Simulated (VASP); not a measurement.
# ZrIn (P4/mmm) in VASP: further runs

ZrIn is run at these levels: PBEsol, BLYP, LDA; tasks: single point.

All numbers are computed with VASP 6.6.1; they aren't measurements. Logs are shortened: lines on timing, memory, paths and dates and some standing lists are left out, and cuts for length are marked.

**1. The cell of the first run**

Symmetry: P4/mmm, No. 123, tetragonal system. Conventional cell: a = 3.141 Å, b = 3.141 Å, c = 4.454 Å, α = 90.00°, β = 90.00°, γ = 90.00°. Within 4.1 Å of Zr (site symmetry 4/mmm) lie 4 Zr at 3.14 Å and 8 In at 3.15 Å. Within 4.1 Å of In (site symmetry 4/mmm) lie 4 In at 3.14 Å and 8 Zr at 3.15 Å.

**2. Single point, PBEsol**

INCAR

```
SYSTEM = ZrIn
ALGO     = Normal         ! electronic algorithm
EDIFF    = 1E-7           ! SCF threshold, eV
ENCUT    = 520            ! plane-wave cutoff, eV
GGA      = PS             ! functional
ISIF     = 2              ! what is computed and relaxed
ISMEAR   = -1             ! smearing method
LASPH    = .TRUE.         ! aspherical terms in the spheres
LCHARG   = .TRUE.         ! write CHGCAR
LELF     = .TRUE.         ! ELF
LREAL    = .FALSE.        ! projectors in reciprocal space
LVHAR    = .TRUE.       
LWAVE    = .FALSE.        ! write WAVECAR
NBANDS   = 20             ! bands
NELM     = 100            ! most SCF steps
PREC     = Accurate       ! precision mode
SIGMA    = 0.05           ! smearing width, eV
```

KPOINTS

```
k-points
0
G
  9 9 6
  0 0 0
```

POSCAR

```
ZrIn
1.0
    3.1406490000      0.0000000000      0.0000000000
    0.0000000000      3.1406490000      0.0000000000
    0.0000000000      0.0000000000      4.4541010000
Zr In
1 1
Direct
    0.0000000000      0.0000000000      0.0000000000
    0.5000000000      0.5000000000      0.5000000000
```

Potentials or basis: VASP PAW PBE potentials, release 64 (Zr_sv, In_d).

Command:

```sh
> cat potpaw_PBE.64/Zr_sv/POTCAR potpaw_PBE.64/In_d/POTCAR > POTCAR
> mpirun -np 1 vasp_std > vasp.out
```

OUTCAR:

```text
SYSTEM = ZrIn
   EDIFF = 1E-7
   ENCUT = 520
   GGA = PS
   ISIF = 2
   ISMEAR = -1
   LASPH = .TRUE.
   LREAL = .FALSE.
   NELM = 100
   PREC = Accurate

 ion  position               nearest neighbor table
   1  0.000  0.000  0.000-   2 3.15   2 3.15   2 3.15   2 3.15   2 3.15   2 3.15   2 3.15   2 3.15

   2  0.500  0.500  0.500-   1 3.15   1 3.15   1 3.15   1 3.15   1 3.15   1 3.15   1 3.15   1 3.15

  LATTYP: Found a simple tetragonal cell.
 ALAT       =     3.1406490000
 C/A-ratio  =     1.4182103763

  Lattice vectors:

 A1 = (   3.1406490000,   0.0000000000,   0.0000000000)
 A2 = (   0.0000000000,   3.1406490000,   0.0000000000)
 A3 = (   0.0000000000,   0.0000000000,   4.4541010000)

Analysis of symmetry for initial positions (statically):
=====================================================================
 Subroutine PRICEL returns:
 Original cell was already a primitive cell.

 Routine SETGRP: Setting up the symmetry group for a
 simple tetragonal supercell.

 Subroutine GETGRP returns: Found 16 space group operations
 (whereof 16 operations were pure point group operations)
 out of a pool of 16 trial point group operations.

The static configuration has the point symmetry D_4h.

Analysis of symmetry for dynamics (positions and initial velocities):
=====================================================================
 Subroutine PRICEL returns:
 Original cell was already a primitive cell.

 Routine SETGRP: Setting up the symmetry group for a
 simple tetragonal supercell.

 Subroutine GETGRP returns: Found 16 space group operations
 (whereof 16 operations were pure point group operations)
 out of a pool of 16 trial point group operations.

The dynamic configuration has the point symmetry D_4h.

 Subroutine INISYM returns: Found 16 space group operations
 (whereof 16 operations are pure point group operations),
 and found     1 'primitive' translations

----------------------------------------------------------------------------------------

                                     Primitive cell

  volume of cell :      43.9338

  direct lattice vectors                    reciprocal lattice vectors
     3.140649000  0.000000000  0.000000000     0.318405527  0.000000000  0.000000000
     0.000000000  3.140649000  0.000000000     0.000000000  0.318405527  0.000000000
     0.000000000  0.000000000  4.454101000     0.000000000  0.000000000  0.224512197

  length of vectors
     3.140649000  3.140649000  4.454101000     0.318405527  0.318405527  0.224512197

  position of ions in fractional coordinates (direct lattice)
     0.000000000  0.000000000  0.000000000
     0.500000000  0.500000000  0.500000000

  ion indices of the primitive-cell ions
   primitive index   ion index
                 1           1
                 2           2

----------------------------------------------------------------------------------------

 KPOINTS: k-points

Automatic generation of k-mesh.
 Grid dimensions read from file:
 generate k-points for:    9    9    6

 Generating k-lattice:

  Cartesian coordinates                     Fractional coordinates (reciprocal lattice)
     0.035378392  0.000000000  0.000000000     0.111111111  0.000000000  0.000000000
     0.000000000  0.035378392  0.000000000     0.000000000  0.111111111  0.000000000
     0.000000000  0.000000000  0.037418699     0.000000000  0.000000000  0.166666667

  Length of vectors
     0.035378392  0.035378392  0.037418699

  Shift w.r.t. Gamma in fractional coordinates (k-lattice)
     0.000000000  0.000000000  0.000000000

 Subroutine IBZKPT returns following result:
 ===========================================

 Found     60 irreducible k-points:

 Following reciprocal coordinates:
            Coordinates               Weight
  0.000000  0.000000  0.000000      1.000000
  0.111111  0.000000  0.000000      4.000000
  0.222222  0.000000  0.000000      4.000000
  0.333333  0.000000  0.000000      4.000000
  0.444444  0.000000  0.000000      4.000000
  0.111111  0.111111  0.000000      4.000000
[... 16 lines left out ...]
  0.333333  0.111111  0.166667     16.000000
  0.444444  0.111111  0.166667     16.000000
 [... further k-points ...]
   k-points           NKPTS =     60   k-points in BZ     NKDIM =     60   number of bands    NBANDS=     20
   number of dos      NEDOS =    301   number of ions     NIONS =      2
   total plane-waves  NPLWV =  20736
   dimension x,y,z NGX =    24 NGY =   24 NGZ =   36
   dimension x,y,z NGXF=    48 NGYF=   48 NGZF=   72
   ions per type =               1   1
   NGX,Y,Z   is equivalent  to a cutoff of  12.70, 12.70, 13.44 a.u.
   NGXF,Y,Z  is equivalent  to a cutoff of  25.41, 25.41, 26.87 a.u.
 SYSTEM =  ZrIn
   PREC   = accura    normal or accurate (medium, high low for compatibility)
   ISTART =      0    job   : 0-new  1-cont  2-samecut
   ICHARG =      2    charge: 1-file 2-atom 10-const
   ISPIN  =      1    spin polarized calculation?
   LNONCOLLINEAR =      F non collinear calculations
   LSORBIT =      F    spin-orbit coupling
   LASPH  =      T    aspherical Exc in radial PAW
   ENCUT  =  520.0 eV  38.22 Ry    6.18 a.u.   5.84  5.84  8.28*2*pi/ulx,y,z
   NELM   =    100;   NELMIN=  2; NELMDL= -5     # of ELM steps
   EDIFF  = 0.1E-06   stopping-criterion for ELM
   LREAL  =      F    real-space projection
   EDIFFG = 0.1E-05   stopping-criterion for IOM
   NSW    =      0    number of steps for IOM
   IBRION =     -1    ionic relax: 0-MD 1-quasi-New 2-CG
   NFREE  =      0    steps in history (QN), initial steepest desc. (CG)
   ISIF   =      2    stress and relaxation
   ISYM   =      2    0-nonsym 1-usesym 2-fastsym
   POTIM  = 0.5000    time-step for ionic-motion
   TEBEG  =    0.0;   TEEND  =   0.0 temperature during run
   PSTRESS=    0.0 pullay stress
   NELECT =      25.0000    total number of electrons
   NUPDOWN=      -1.0000    fix difference up-down
   EMIN   =  10.00;   EMAX   =-10.00  energy-range for DOS
   EFERMI =   0.00;   METHOD = LEGACY
   ISMEAR =    -1;   SIGMA  =   0.05  broadening in eV -4-tet -1-fermi 0-gaus
   EFERMI_NEDOS =   21; number of points for ismear=-14 and -15
   IALGO  =     38    algorithm
   IMIX   =      4    mixing-type and parameters
     AMIX     =   0.40;   BMIX     =  1.00
     AMIX_MAG =   1.60;   BMIX_MAG =  1.00
  volume/ion in A,a.u.               =      21.97       148.24
  Fermi-wavevector in a.u.,A,eV,Ry     =   1.356611  2.563622 25.040058  1.840392
  Thomas-Fermi vector in A             =   2.483599
   LORBIT       =      0    0 simple, 1 ext, 2 COOP (PROOUT), +10 PAW based schemes
   GGA     = PS    functional components
   LHFCALC =     F    Hartree Fock is set to
   AEXX    =    0.0000 exact exchange contribution
   IVDW    =     0    specifies the selected vdW correction
   LEPSILON=     F    determine dielectric tensor
   LRPA    =     F    only Hartree local field effects (RPA)
 non-spin polarized calculation
  energy-cutoff  :      520.00
  volume of cell :       43.93
 maximum number of plane-waves:      1202
 NGX is ok and might be reduce to    24
   NGX = 11   NGY = 11   NGZ = 17

 number of electron      25.0000006 magnetization

 Free energy of the ion-electron system (eV)
  ---------------------------------------------------
  ext. energy  EPLUGINS =         0.00000000
  ---------------------------------------------------
  free energy    TOTEN  =       -12.84123423 eV

  energy without entropy =      -12.82943128  energy(sigma->0) =      -12.83533275

 E-fermi :   9.3110     XC(G=0): -11.3821

 val. band max:        9.3093893773   @ k =   0.3333   0.2222   0.0000
 cond. band min:       9.3365008751   @ k =   0.2222   0.1111   0.3333
 fundamental gap:      0.0271114977
 Fermi energy:         9.3109921650

 k-point     1 :       0.0000    0.0000    0.0000
  band No.  band energies     occupation
      1     -39.4204      2.00000
      2     -17.6411      2.00000
      3     -17.1083      2.00000
      4     -17.1083      2.00000
      5      -5.2154      2.00000
      6      -4.9516      2.00000
[... 12 lines left out ...]
     19      16.0030      0.00000
     20      20.7077      0.00000

 k-point     2 :       0.1111    0.0000    0.0000
  band No.  band energies     occupation
      1     -39.4134      2.00000
      2     -17.6328      2.00000
      3     -17.1854      2.00000
      4     -17.1018      2.00000
      5      -5.1779      2.00000
      6      -4.9255      2.00000
[... 12 lines left out ...]
     19      16.5177      0.00000
     20      21.0903      0.00000

 k-point     3 :       0.2222    0.0000    0.0000
  band No.  band energies     occupation
      1     -39.3956      2.00000
      2     -17.6118      2.00000
      3     -17.3766      2.00000
      4     -17.0853      2.00000
      5      -5.1056      2.00000
      6      -4.8370      2.00000
[... 12 lines left out ...]
     19      17.4912      0.00000
     20      20.2356      0.00000

 k-point     4 :       0.3333    0.0000    0.0000
  band No.  band energies     occupation
      1     -39.3754      2.00000
      2     -17.5878      2.00000
      3     -17.5870      2.00000
      4     -17.0665      2.00000
      5      -5.0550      2.00000
      6      -4.8634      2.00000
[... 12 lines left out ...]
     19      18.9105      0.00000
     20      19.3588      0.00000

 k-point     5 :       0.4444    0.0000    0.0000
  band No.  band energies     occupation
      1     -39.3620      2.00000
      2     -17.7206      2.00000
      3     -17.5721      2.00000
      4     -17.0542      2.00000
      5      -5.0317      2.00000
      6      -4.9038      2.00000
[... 12 lines left out ...]
     19      18.6438      0.00000
     20      19.2985      0.00000

 k-point     6 :       0.1111    0.1111    0.0000
  band No.  band energies     occupation
      1     -39.4064      2.00000
      2     -17.6245      2.00000
      3     -17.1829      2.00000
      4     -17.1739      2.00000
      5      -5.1344      2.00000
      6      -4.9058      2.00000
[... 12 lines left out ...]
     19      17.1669      0.00000
     20      21.4588      0.00000

 k-point     7 :       0.2222    0.1111    0.0000
  band No.  band energies     occupation
      1     -39.3887      2.00000
      2     -17.6033      2.00000
      3     -17.3684      2.00000
      4     -17.1603      2.00000
      5      -5.0494      2.00000
      6      -4.8316      2.00000
[... 12 lines left out ...]
     19      17.4507      0.00000
     20      21.4682      0.00000
[... 277 lines left out ...]
 k-point    20 :       0.4444    0.0000    0.1667
  band No.  band energies     occupation
      1     -39.3619      2.00000
      2     -17.7188      2.00000
      3     -17.5759      2.00000
      4     -17.0537      2.00000
      5      -5.0302      2.00000
      6      -4.9198      2.00000
[... 12 lines left out ...]
     19      18.7805      0.00000
     20      20.1710      0.00000

 k-point    21 :       0.1111    0.1111    0.1667
  band No.  band energies     occupation
      1     -39.4062      2.00000
      2     -17.6315      2.00000
      3     -17.1824      2.00000
      4     -17.1741      2.00000
      5      -5.1337      2.00000
      6      -4.8971      2.00000
[... 12 lines left out ...]
     19      17.8596      0.00000
     20      20.7298      0.00000

 k-point    22 :       0.2222    0.1111    0.1667
  band No.  band energies     occupation
      1     -39.3886      2.00000
      2     -17.6093      2.00000
      3     -17.3677      2.00000
      4     -17.1601      2.00000
      5      -5.0487      2.00000
      6      -4.8249      2.00000
[... 12 lines left out ...]
     19      18.0831      0.00000
     20      20.0665      0.00000

 k-point    23 :       0.3333    0.1111    0.1667
  band No.  band energies     occupation
      1     -39.3684      2.00000
      2     -17.5843      2.00000
      3     -17.5757      2.00000
      4     -17.1398      2.00000
      5      -4.9933      2.00000
      6      -4.8758      2.00000
[... 12 lines left out ...]
     19      17.9595      0.00000
     20      18.5710      0.00000

 k-point    24 :       0.4444    0.1111    0.1667
  band No.  band energies     occupation
      1     -39.3552      2.00000
      2     -17.7085      2.00000
      3     -17.5672      2.00000
      4     -17.1264      2.00000
      5      -4.9703      2.00000
      6      -4.9213      2.00000
[... 12 lines left out ...]
     19      17.8962      0.00000
     20      18.7469      0.00000

 [... further k-points ...]

------------------------ aborting loop because EDIFF is reached ----------------------------------------

  FORCE on cell =-STRESS in cart. coord.  units (eV):
  Direction    XX          YY          ZZ          XY          YZ          ZX
  --------------------------------------------------------------------------------------
  -------------------------------------------------------------------------------------
  Total       -0.8034022     -0.8034022     -0.9679832      0.0000000      0.0000000     -0.0000000
  in kB      -29.2984544    -29.2984544    -35.3003933      0.0000000      0.0000000     -0.0000000
  external PRESSURE =     -31.2991007 kB  Pullay stress =       0.0000000 kB

 VOLUME and BASIS-vectors are now :
 -----------------------------------------------------------------------------
  energy-cutoff  :      520.00
  volume of cell :       43.93
      direct lattice vectors                 reciprocal lattice vectors
     3.140649000  0.000000000  0.000000000     0.318405527  0.000000000  0.000000000
     0.000000000  3.140649000  0.000000000     0.000000000  0.318405527  0.000000000
     0.000000000  0.000000000  4.454101000     0.000000000  0.000000000  0.224512197

 POSITION                                       TOTAL-FORCE (eV/Angst)
 -----------------------------------------------------------------------------------
      0.00000      0.00000      0.00000         0.000000      0.000000      0.000000
      1.57032      1.57032      2.22705         0.000000      0.000000      0.000000
 -----------------------------------------------------------------------------------
    total drift:                                0.000000      0.000000     -0.000000

  FREE ENERGIE OF THE ION-ELECTRON SYSTEM (eV)
  ---------------------------------------------------
  free  energy   TOTEN  =       -12.8412342289 eV

  energy  without entropy=      -12.8294312807  energy(sigma->0) =      -12.83533275
```

Wall time 42 s (1 thread of Intel Xeon 8259CL, shared host); peak memory 0.19 GiB.

Results:

```yaml
Free_energy: -12.8412 eV
Pressure: -3.1 GPa
Band_gap_on_the_k_mesh: zero (an odd number of electrons rules out a gap without spin polarisation)
```

Levels at points of the mesh, in eV from the Fermi level:
| k point | band 9 | band 10 | band 11 | band 12 | band 13 | band 14 | band 15 | band 16 | band 17 | band 18 |
| --- | --- | --- | --- | --- | --- | --- | --- | --- | --- | --- |
| (0.00, 0.00, 0.00) | -13.96 | -8.85 | -1.67 | -1.02 | -0.22 | 2.91 | 2.91 | 4.40 | 6.51 | 6.51 |
| (0.00, 0.00, 0.50) | -13.96 | -7.47 | -4.88 | -1.04 | 0.60 | 1.87 | 1.87 | 4.37 | 9.32 | 9.42 |

Caveat: the cell stands under tension; the PAW data sets were made with another functional, which shifts forces and pressure a little; spin-orbit coupling is left out, which moves the levels of the heavy elements.

[end of part 1 of 2]
